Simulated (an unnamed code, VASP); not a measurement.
# GeF4 in two plane-wave programs

Aim: how closely do two programs agree when they are given the same cell, functional and k mesh? The structure shown is the end of the unnamed-code relaxation below.

Method: plane waves, with VASP 6.6.1 beside it; PBE, in the unnamed code.

## (1) Starting point

The cell holds 5 atoms: 1 Ge and 4 F. Its edges and angles: a = 3.844 Å, b = 5.436 Å, c = 30.967 Å, α = 90.0°, β = 90.0°, γ = 45.0°. Vacuum lies along c. The height across the vacuum is the one that the program set for its solve, not the one typed.

Structure file:

```cif
data_structure
_symmetry_space_group_name_H-M 'P 1'
_symmetry_Int_Tables_number 1
_cell_length_a 3.8439
_cell_length_b 5.4361
_cell_length_c 30.9674
_cell_angle_alpha 90.000
_cell_angle_beta 90.000
_cell_angle_gamma 45.000
_cell_volume 457.55
loop_
_atom_site_label
_atom_site_type_symbol
_atom_site_fract_x
_atom_site_fract_y
_atom_site_fract_z
_atom_site_occupancy
Ge1 Ge 0.00000 0.00000 0.31903 1
F2 F 0.50000 0.50000 0.31903 1
F3 F 0.50000 0.00000 0.31903 1
F4 F 0.00000 0.00000 0.37439 1
F5 F 0.00000 0.00000 0.26367 1
```

## (2) the unnamed code: relaxation, PBE

The unnamed code runs on its default PAW (the set named soft_2) files.

This run makes the geometry at which the two programs are then compared.

input.yaml

```yaml
crystal:
  lattice:
    - [3.86129428, 0.0, 0.0]
    - [3.86129428, 3.86129428, 0.0]
    - [0.0, 0.0, 19.75882]
  atoms:
    - { symbol: Ge, position: [0.0, 0.0, 0.5] }
    - { symbol: F, position: [0.5, 0.5, 0.5] }
    - { symbol: F, position: [0.5, 0.0, 0.5] }
    - { symbol: F, position: [0.0, 0.0, 0.59068561] }
    - { symbol: F, position: [0.0, 0.0, 0.40931439] }
  periodic: [true, true, false]
kpoints:
  mp_grid: { grid: [10, 10, 1] }
scf:
  occupations: { method: fermi_dirac, width: 0.05 }
hamiltonian:
  xc: pbe
  pseudopotentials: { kind: paw }
output:
  forces: true
  stress: true
relax:
  f_tol: 0.02
  max_steps: 50
  cell: {}
```

Launch:

```
dft run input.yaml --threads 4 --pin off --max-ram 8192MiB --backend cpu --events-out ev --progress --plain --runs-dir out
```

Numbers of over 12 decimals in the logs are rounded to 6 here.

The program printed:

```text
Warning: crystal.periodic: the lattice vector that does not repeat stood 0.000° off the slab's normal, 19.759 Å along it as the deck builds it. The run solves the slab on a vector along the normal, 30.967 Å long, with every atom where it was (on the deck's vector they left 16.18 Å outside them, and the widest stretch free of ions among them is 1.79 Å). A fractional position that the run reports is one of the run's ce [...]
crystal.periodic: the lattice vector that does not repeat stood 0.000° off the slab's normal, 19.759 Å along it as the deck builds it. The run solves the slab on a vector along the normal, 30.967 Å long, with every atom where it was (on the deck's vector they left 16.18 Å outside them, and the widest stretch free of ions among them is 1.79 Å). A fractional position that the run reports is one of the run's cell, which [...]
Engine: dft, x86_64-unknown-linux-gnu
Pseudopotentials: kind: paw
Pseudopotential: Ge, paw, valence charge 14, recommended cutoff 420 eV (normal), Ge.paw
Pseudopotential: F, paw, valence charge 7, recommended cutoff 420 eV (normal), F.paw
Functional definition: PBE
  parameter kappa = 0.804
  parameter beta = 0.066725
  exchange = pbe_x(kappa = kappa, mu = beta*pi^2/3)
  correlation = pbe_c(beta = beta)
Crystal: 5 atoms, lattice volume = 461.711 Å³
Basis set: ecut = 420 eV, 9103 PW (Γ), exchange–correlation on 54×80×432 points (8 copies of the dense FFT grid, shifted against one another)
Bands: 26, of which v1, the nominal top of the filled ones, is band 21 counted from 1 (20 counted from 0)
Symmetry: 16 space group operations
Space group: P4/mmm (ITA 123), of the structure as read, at distance tolerance 7.7e-5 Å
k-points: 21 of 100
Non-local potential: Ge, projectors of the file, l = 0: 2, l = 1: 2, l = 2: 3, l = 3: 1
Non-local potential: F, projectors of the file, l = 0: 2, l = 1: 2, l = 2: 1
PAW form: soft (Blöchl's): semilocal exchange-correlation on the pseudo side does not see the compensation charge
PAW one-centre angular grid: Ge, 590 points (default); XC on 64 Gauss nodes
PAW one-centre angular grid: F, 110 points (default); XC on 64 Gauss nodes
Initial density: superposition of atomic densities (neutral atoms: chi_scale 0, normalization atom), corrected by the library's trained network
Initial wavefunctions: pseudopotential atomic-orbital guess
Functional: x = pbe(κ = 0.804, μ = 0.219515), c = pbe(β = 0.066725)
SCF iter   1: F=—  HF=-7528.564252 eV  |F-HF|=—  |Δ(HF+E_count)|=         —  Δρ=1.08e-3  dr2=1.64e-3  ethr=1.77e-3  ⟨swp⟩=8.7  Hψ=3053  notcnv=0
[...]
preconditioner: auto → Resta (q_TF=auto, 1.831 Å⁻¹)  ε∞=1.3  [insulator: Δε(μ)=3.915 eV  Ē_g=20.749 eV  σ=0.050 eV  W_gap=1.00  n_scr=54 (ndim 8)  ℏωp=11.2 eV  f_vac=0.837  D(μ)=0.00/eV (n_scr^D=0)  ε∞_Penn≈1.3  vacuum switching on, ρ_ref=3.1e-2 e/Å³]
SCF iter   2: F=—  HF=-7528.685955 eV  |F-HF|=—  |Δ(HF+E_count)|=   5.73e-3  Δρ=1.91e-3  dr2=2.27e-3  ethr=5.87e-5  ⟨swp⟩=2.8  Hψ=948  notcnv=0
SCF iter   3: F=—  HF=-7528.686617 eV  |F-HF|=—  |Δ(HF+E_count)|=   6.62e-4  Δρ=6.77e-4  dr2=4.78e-4  ethr=5.40e-6  ⟨swp⟩=2.7  Hψ=919  notcnv=0
SCF iter   4: F=—  HF=-7528.686787 eV  |F-HF|=—  |Δ(HF+E_count)|=   1.70e-4  Δρ=2.77e-4  dr2=1.02e-4  ethr=1.14e-6  ⟨swp⟩=2.2  Hψ=854  notcnv=0
SCF iter   5: F=—  HF=-7528.686804 eV  |F-HF|=—  |Δ(HF+E_count)|=   1.63e-5  Δρ=9.93e-5  dr2=1.52e-5  ethr=2.44e-7  ⟨swp⟩=3.3  Hψ=1174  notcnv=0
SCF iter   6: F=-7528.686806 eV  HF=-7528.686805 eV  |F-HF|=2.56e-7  |Δ(HF+E_count)|=   1.69e-6  Δρ=1.86e-5  dr2=2.94e-7  ethr=1.19e-9  ⟨swp⟩=5.1  Hψ=2889  notcnv=0
SCF 2 converged in 6 iterations: F = -7528.686806 eV  dr2 = 2.94e-7
relax step   2: F+E_penalty+E_count = -7528.68680551 eV  Δ(F+E_penalty+E_count) = -1.205e-1 eV  max|allowed force component| = 9.931e-1 eV/Å  Δτ_max = 0.0401 Å  P = -0.380 N/m  Ω = 459.089 Å³  energy of the carried Pulay correction = +1.861e-3 eV  fix = [c, alpha, beta]  reactions: c +0.000 N/m  (6 SCF iters, dr2 threshold 5.00e-7 eV, accepted)
[...]
relax step   3: F+E_penalty+E_count = -7528.72496672 eV  Δ(F+E_penalty+E_count) = -3.816e-2 eV  max|allowed force component| = 2.751e-1 eV/Å  Δτ_max = 0.0469 Å  P = +0.115 N/m  Ω = 457.239 Å³  energy of the carried Pulay correction = +3.180e-3 eV  fix = [c, alpha, beta]  reactions: c +0.000 N/m  (6 SCF iters, dr2 threshold 5.00e-7 eV, accepted)
[...]
relax step   4: F+E_penalty+E_count = -7528.72726847 eV  Δ(F+E_penalty+E_count) = -2.302e-3 eV  max|allowed force component| = 1.090e-2 eV/Å  Δτ_max = 0.0095 Å  P = +0.016 N/m  Ω = 457.554 Å³  energy of the carried Pulay correction = +2.955e-3 eV  fix = [c, alpha, beta]  reactions: c +0.000 N/m  (5 SCF iters, dr2 threshold 5.00e-7 eV, accepted)
[...]
relax step   5: F+E_penalty+E_count = -7528.72450071 eV  Δ(F+E_penalty+E_count) = +2.768e-3 eV  max|allowed force component| = 1.042e-2 eV/Å  Δτ_max = 0.0000 Å  P = -0.031 N/m  Ω = 457.554 Å³  fix = [c, alpha, beta]  reactions: c +0.000 N/m  stress off target by 3.12e-2 N/m on what of the cell is left free  SCF on the basis re-selected at this cell (its energy is not comparable with the rows above)  (7 SCF iters)
basis re-selected at this cell: Δ(F+E_penalty+E_count) = +2.768e-3 eV, ΔP = -0.047 N/m vs the last step (what re-selecting the basis moved, of the pressure what is left beyond the Pulay correction that the steps carried, after the strain that the cell walked since its last selection, with what the two solves' SCF thresholds leave and, on support functions, any second-order correction that the steps lacked; it is no m [...]
SCF converged after 7 iterations
Free energy (F): -7528.724501 eV
Harris-Foulkes:  -7528.724501 eV  (|F-HF|=6.00e-11)
Internal energy: -7528.724501 eV  (E = F + TS)
E sigma→0 (E₀):  -7528.724501 eV
Fermi energy:    -8.375528 eV
--- Per-component energies (eV) ---
  E_band       = -892.320077
  E_kinetic    = 934.178637
  E_local      = -76171.694084  (includes V_loc(G=0)·N_el)
  E_nonlocal   = 719.426747
  E_hartree    = 37342.169712
  E_xc         = -390.668566
  E_vxc        = -468.815910  (∫ρ·V_xc dr)
  E_paw        = -2829.691601  (= ΣΔE_a)
  E_vpaw       = -589.763782  (= ΣTr[D̂ρ^β])
  E_aug_tail   = 0.008866  (compensation charges beyond the density's cutoff)
  E_ewald      = 32867.545788
  E_smearing   = -0.000000  (= −TS)
  E_closure    = 0.000000  (closes the sum)
  Σ components = -7528.724501   (vs F -7528.724501, Δ=0.00e0)
--- Forces (eV/Å), atoms counted from 1 ---
  atom   1  Ge     0.00000000     0.00000000     0.00000000
  atom   2  F      0.00000000     0.00000000     0.00000000
  atom   3  F      0.00000000     0.00000000     0.00000000
  atom   4  F     -0.00000000     0.00000000    -0.01041724
  atom   5  F     -0.00000000     0.00000000     0.01041724
  max |Σ_I F_I| component: 2.97e-28 eV/Å
--- 2D stress c σ (N/m, compression-positive) ---
       -0.031204       0.000000       0.000000
        0.000000      -0.031204       0.000000
        0.000000       0.000000       0.000000
  P = ½ c Tr σ = -0.0312 N/m
--- Relaxed structure (4 steps of the walk, 4 accepted, 1 SCFs on fresh bases) ---
  F+E_penalty+E_count = -7528.72450071 eV   max|allowed force component| = 1.042e-2 eV/Å   (the final SCF, on the basis selected at the relaxed cell)
  cell:  # Å, volume = 457.5537 Å³
    - [3.843872, 0, 0.0]
    - [3.843872, 3.843872, 0.0]
    - [0.0, 0.0, 30.967363]
  atoms:
    - { symbol: Ge, position: [0, 0, 0.319027] }
    - { symbol: F, position: [0.5, 0.5, 0.319027] }
    - { symbol: F, position: [0.5, 0, 0.319027] }
    - { symbol: F, position: [0, 0, 0.374387] }
    - { symbol: F, position: [0, 0, 0.263666] }
```

The job ended after 15 s (4 threads of Intel Xeon Platinum 8375C at 2.90GHz (Ice Lake), shared host; peak memory 0.9 GiB).

In the SCF lines HF is the Harris–Foulkes energy and dr2 the Hartree energy of the density residual, in eV; the loop may stop once dr2 is under the threshold and the program's other checks hold. Hψ counts applications of the Hamiltonian.

## (3) VASP: single point, PBE

The same cell, functional, mesh and smearing now go to VASP, with its own data sets.

Lines of VASP's logs that name or quote its potential files are left out.

INCAR

```
SYSTEM = GeF4
PREC = Accurate
ENCUT = 520
EDIFF = 1E-06
NELM = 120
ISMEAR = -1
SIGMA = 0.05
LREAL = .FALSE.
ALGO = Normal
GGA = PE
NBANDS = 27
LORBIT = 11
LWAVE = .FALSE.
LCHARG = .FALSE.
ISIF = 2
LDIPOL = .TRUE.
IDIPOL = 3
DIPOL = 0.5 0.5 0.319
LVHAR = .TRUE.
LASPH = .TRUE.
GGA_COMPAT = .FALSE.
EFERMI = MIDGAP
NELMDL = -8
KPAR = 2
```

POSCAR

```
GeF4
1.0
    3.8438722143      0.0000000000      0.0000000000
    3.8438722143      3.8438722143      0.0000000000
    0.0000000000      0.0000000000     30.9673625783
Ge F
1 4
Direct
    0.0000000000      0.0000000000      0.3190265227
    0.5000000000      0.5000000000      0.3190265227
    0.5000000000      0.0000000000      0.3190265227
    0.0000000000      0.0000000000      0.3743869260
    0.0000000000      0.0000000000      0.2636661194
```

KPOINTS

```
Automatic mesh
0
Gamma
10 10 1
0 0 0
```

PAW data sets: Ge_d and F (PBE family, release 64).

Launch:

```
mpirun -np 2 vasp_std
```

The program printed:

```text
[banner, memory and clock lines left out]
running    2 mpi-ranks, on    1 nodes
 distrk:  each k-point on    1 cores,    2 groups
 distr:  one band on    1 cores,    1 groups

 POSCAR found type information on POSCAR GeF
 POSCAR found :  2 types and       5 ions
 LDA part: xc-table for (Slater+PW92), standard interpolation
 POSCAR, INCAR and KPOINTS ok, starting setup
 FFT: planning ... GRIDC
 FFT: planning ... GRID_SOFT
 FFT: planning ... GRID
 WAVECAR not read
 entering main loop
       N       E                     dE             d eps       ncg     rms          rms(c)
DAV:   1     0.496465492578E+03    0.49647E+03   -0.17783E+04  1318   0.138E+03
DAV:   2     0.636584248946E+02   -0.43281E+03   -0.42095E+03  1677   0.328E+02
DAV:   3    -0.234658930270E+02   -0.87124E+02   -0.86942E+02  1308   0.180E+02
DAV:   4    -0.259551360628E+02   -0.24892E+01   -0.24812E+01  1461   0.418E+01
DAV:   5    -0.260267240337E+02   -0.71588E-01   -0.71505E-01  1555   0.653E+00
DAV:   6    -0.260284151269E+02   -0.16911E-02   -0.16907E-02  1504   0.843E-01
DAV:   7    -0.260284877108E+02   -0.72584E-04   -0.72580E-04  1614   0.148E-01
DAV:   8    -0.260284912120E+02   -0.35011E-05   -0.35010E-05  1381   0.288E-02    0.104E+01
DAV:   9    -0.232211216561E+02    0.28074E+01   -0.10661E+01  1536   0.605E+01    0.406E+00
DAV:  10    -0.231476278068E+02    0.73494E-01   -0.54445E-01  1408   0.605E+00    0.235E+00
DAV:  11    -0.230931912530E+02    0.54437E-01   -0.13539E-01  1767   0.358E+00    0.534E-01
DAV:  12    -0.230906993473E+02    0.24919E-02   -0.15529E-02  1506   0.238E+00    0.163E-01
DAV:  13    -0.230917013821E+02   -0.10020E-02   -0.34137E-03  1347   0.403E-01    0.938E-02
DAV:  14    -0.230923469414E+02   -0.64556E-03   -0.43540E-04  1520   0.162E-01    0.289E-02
DAV:  15    -0.230925463669E+02   -0.19943E-03   -0.78740E-05  1550   0.104E-01    0.187E-02
DAV:  16    -0.230929851991E+02   -0.43883E-03   -0.34228E-04  1269   0.132E-01    0.170E-02
DAV:  17    -0.230931308100E+02   -0.14561E-03   -0.37080E-05  1422   0.420E-02    0.847E-03
DAV:  18    -0.230932296642E+02   -0.98854E-04   -0.18451E-05  1265   0.316E-02    0.338E-03
DAV:  19    -0.230932774232E+02   -0.47759E-04   -0.29750E-06  1240   0.154E-02    0.220E-03
DAV:  20    -0.230933019731E+02   -0.24550E-04   -0.85371E-07  1047   0.109E-02    0.894E-04
DAV:  21    -0.230933141156E+02   -0.12142E-04   -0.40699E-07   912   0.567E-03    0.712E-04
DAV:  22    -0.230933186884E+02   -0.45728E-05   -0.16881E-07   926   0.277E-03    0.477E-04
DAV:  23    -0.230933209763E+02   -0.22879E-05   -0.71111E-08   837   0.230E-03    0.233E-04
DAV:  24    -0.230933216775E+02   -0.70119E-06   -0.23269E-08   984   0.224E-03
   1 F= -.23093322E+02 E0= -.23093322E+02  d E =-.109070E-19
```

OUTCAR, selected parts (step 3):

```text
ion  position               nearest neighbor table
   1  0.000  0.000  0.319-   4 1.71   5 1.71   3 1.92   2 1.92   2 1.92   3 1.92
   2  0.500  0.500  0.319-   1 1.92   1 1.92
   3  0.500  0.000  0.319-   1 1.92   1 1.92
   4  0.000  0.000  0.374-   1 1.71
   5  0.000  0.000  0.264-   1 1.71

  LATTYP: Found a simple tetragonal cell.
 ALAT       =     3.8438722143
 C/A-ratio  =     8.0562934593

 Subroutine GETGRP returns: Found 16 space group operations
 (whereof  8 operations were pure point group operations)

The static configuration has the point symmetry C_4v.
 The point group associated with its full space group is D_4h.

 Found     21 irreducible k-points:

   k-points           NKPTS =     21   k-points in BZ     NKDIM =     21   number of bands    NBANDS=     27

   dimension x,y,z NGX =    30 NGY =   40 NGZ =  240
   dimension x,y,z NGXF=    60 NGYF=   80 NGZF=  480

   ENCUT  =  520.0 eV  38.22 Ry    6.18 a.u.   7.15 10.11 57.58*2*pi/ulx,y,z

   NELECT =      42.0000    total number of electrons

 k-points in reciprocal lattice and weights: Automatic mesh
   0.00000000  0.00000000  0.00000000       0.010
   0.10000000  0.00000000  0.00000000       0.040
   0.20000000  0.00000000  0.00000000       0.040
   0.30000000  0.00000000  0.00000000       0.040
   0.40000000  0.00000000  0.00000000       0.040
   0.50000000  0.00000000  0.00000000       0.010
   0.00000000  0.10000000  0.00000000       0.040
   0.20000000  0.10000000  0.00000000       0.080
   0.30000000  0.10000000  0.00000000       0.080
[...]
0.50000000  0.40000000  0.00000000       0.040
   0.00000000  0.50000000  0.00000000       0.020

 dipolmoment           0.000000      0.000000     -0.000000 electrons x Angstroem

 average (electrostatic) potential at core
       1 -87.0413       2 -86.8261       3 -86.8261       4 -85.7108       5 -85.7108

 E-fermi :  -7.3062

 k-point     1 :       0.0000    0.0000    0.0000
  band No.  band energies     occupation
    ...
     17     -10.8369      2.00000
     18     -10.0265      2.00000
     19     -10.0265      2.00000
     20      -9.7894      2.00000
     21      -9.7894      2.00000
     22      -5.1517      0.00000
     23       0.3710      0.00000
     24       0.4181      0.00000
     25       1.1752      0.00000
     26       1.4367      0.00000
    ...

 k-point     2 :       0.1000    0.0000    0.0000
  band No.  band energies     occupation
    ...
     17     -10.9421      2.00000
     18      -9.9373      2.00000
     19      -9.9287      2.00000
     20      -9.8342      2.00000
     21      -9.8187      2.00000
     22      -4.8882      0.00000
     23       0.5817      0.00000
     24       0.6090      0.00000
     25       1.3789      0.00000
     26       1.6385      0.00000
    ...

 k-point     3 :       0.2000    0.0000    0.0000
  band No.  band energies     occupation
    ...
     17     -10.8262      2.00000
     18      -9.9503      2.00000
     19      -9.9036      2.00000
     20      -9.7637      2.00000
     21      -9.7471      2.00000
     22      -4.1702      0.00000
     23       1.1695      0.00000
     24       1.1823      0.00000
     25       1.9852      0.00000
     26       2.2414      0.00000
    ...

  Total       -0.0235543     -0.0235543      0.1801067      0.0000000      0.0000000      0.0000000
  in kB       -0.0824781     -0.0824781      0.6306646      0.0000000      0.0000000      0.0000000
  external PRESSURE =       0.1552361 kB  Pullay stress =       0.0000000 kB

  energy-cutoff  :      520.00
  volume of cell :      457.55
      direct lattice vectors                 reciprocal lattice vectors
     3.843872214  0.000000000  0.000000000     0.260154330 -0.260154330  0.000000000
     3.843872214  3.843872214  0.000000000     0.000000000  0.260154330  0.000000000
     0.000000000  0.000000000 30.967362578     0.000000000  0.000000000  0.032292062

 POSITION                                       TOTAL-FORCE (eV/Angst)
 -----------------------------------------------------------------------------------
      0.00000      0.00000      9.87941         0.000000     -0.000000      0.000000
      3.84387      1.92194      9.87941        -0.000000     -0.000000      0.000000
      1.92194      0.00000      9.87941        -0.000000      0.000000      0.000000
      0.00000      0.00000     11.59378        -0.000000     -0.000000      0.106611
      0.00000      0.00000      8.16504        -0.000000     -0.000000     -0.106611
 -----------------------------------------------------------------------------------
    total drift:                                0.000000     -0.000000      0.000146

  FREE ENERGIE OF THE ION-ELECTRON SYSTEM (eV)
  ---------------------------------------------------
  free  energy   TOTEN  =       -23.0933216775 eV

  energy  without entropy=      -23.0933216775  energy(sigma->0) =      -23.09332168

 vacuum level on the upper side and lower side of the slab         1.192         1.192

 total charge
# of ion       s       p       d       tot
------------------------------------------
    1        0.887   1.041  10.443  12.371
    2        1.737   4.385   0.000   6.122
    3        1.737   4.385   0.000   6.122
    4        1.750   4.328   0.000   6.078
    5        1.750   4.328   0.000   6.078
--------------------------------------------------
tot          7.860  18.468  10.443  36.771

[... 3 further parts left out ...]
```

## (4) Comparison

Known differences besides the potentials themselves: the unnamed code cuts the interaction across the vacuum, VASP repeats the sheet with a dipole correction (LDIPOL); the cutoff is 420 eV in the unnamed code and 520 eV in VASP. Total energies have different zeros and are not compared.

Both answers:

| quantity | unnamed code | VASP | difference |
| --- | --- | --- | --- |
| gap on the k mesh (eV) | 4.350 | 4.309 | +0.041 |

Forces (eV/Å; atoms numbered as in POSCAR):

| atom | unnamed code x, y, z | VASP x, y, z |
| --- | --- | --- |
| Ge1 | 0.000, 0.000, 0.000 | 0.000, 0.000, 0.000 |
| F2 | 0.000, 0.000, 0.000 | 0.000, 0.000, 0.000 |
| F3 | 0.000, 0.000, 0.000 | 0.000, 0.000, 0.000 |
| F4 | 0.000, 0.000, -0.010 | 0.000, 0.000, 0.107 |
| F5 | 0.000, 0.000, 0.010 | 0.000, 0.000, -0.107 |

The forces differ by 43 meV/Å r.m.s., where the r.m.s. force is 0.004 eV/Å in the unnamed code and 0.039 eV/Å in VASP: the atoms lie near their places of rest in the unnamed code, so a percentage would say little (all taken over all components). A gap on the mesh is an upper bound, since the band edges may lie between its points. Where the cell holds vacuum, a pressure given here is an average over it and none of the material.

## (5) Results

- r.m.s. force difference (single point, PBE): 43 meV/Å
- difference in gap on the k mesh (single point, PBE): 0.041 eV

**Reading.** The r.m.s. force difference is 43 meV/Å (single point, PBE), beyond the 12 meV/Å picked in this series as the mark of a large difference. What causes the difference of the single point, PBE pair stays open here. Such differences can come from data sets, numerical settings and the points named under the comparisons, not from the functional's error against experiment.

[Lines on the potential files, build, host, timing and source positions are cut from VASP's logs without a mark.]

[Logs are printed without paths, hosts, clocks, repeated set-up lines and the standing remarks that a program may print on its own settings, such as how far it seeks lower states.]

[Hosts, paths, dates, database ids (printed as entryN), source tags and the programs' standing remarks are cut or masked in the printed files.]

[VASP runs that did not converge can be left out without a line of their own.]
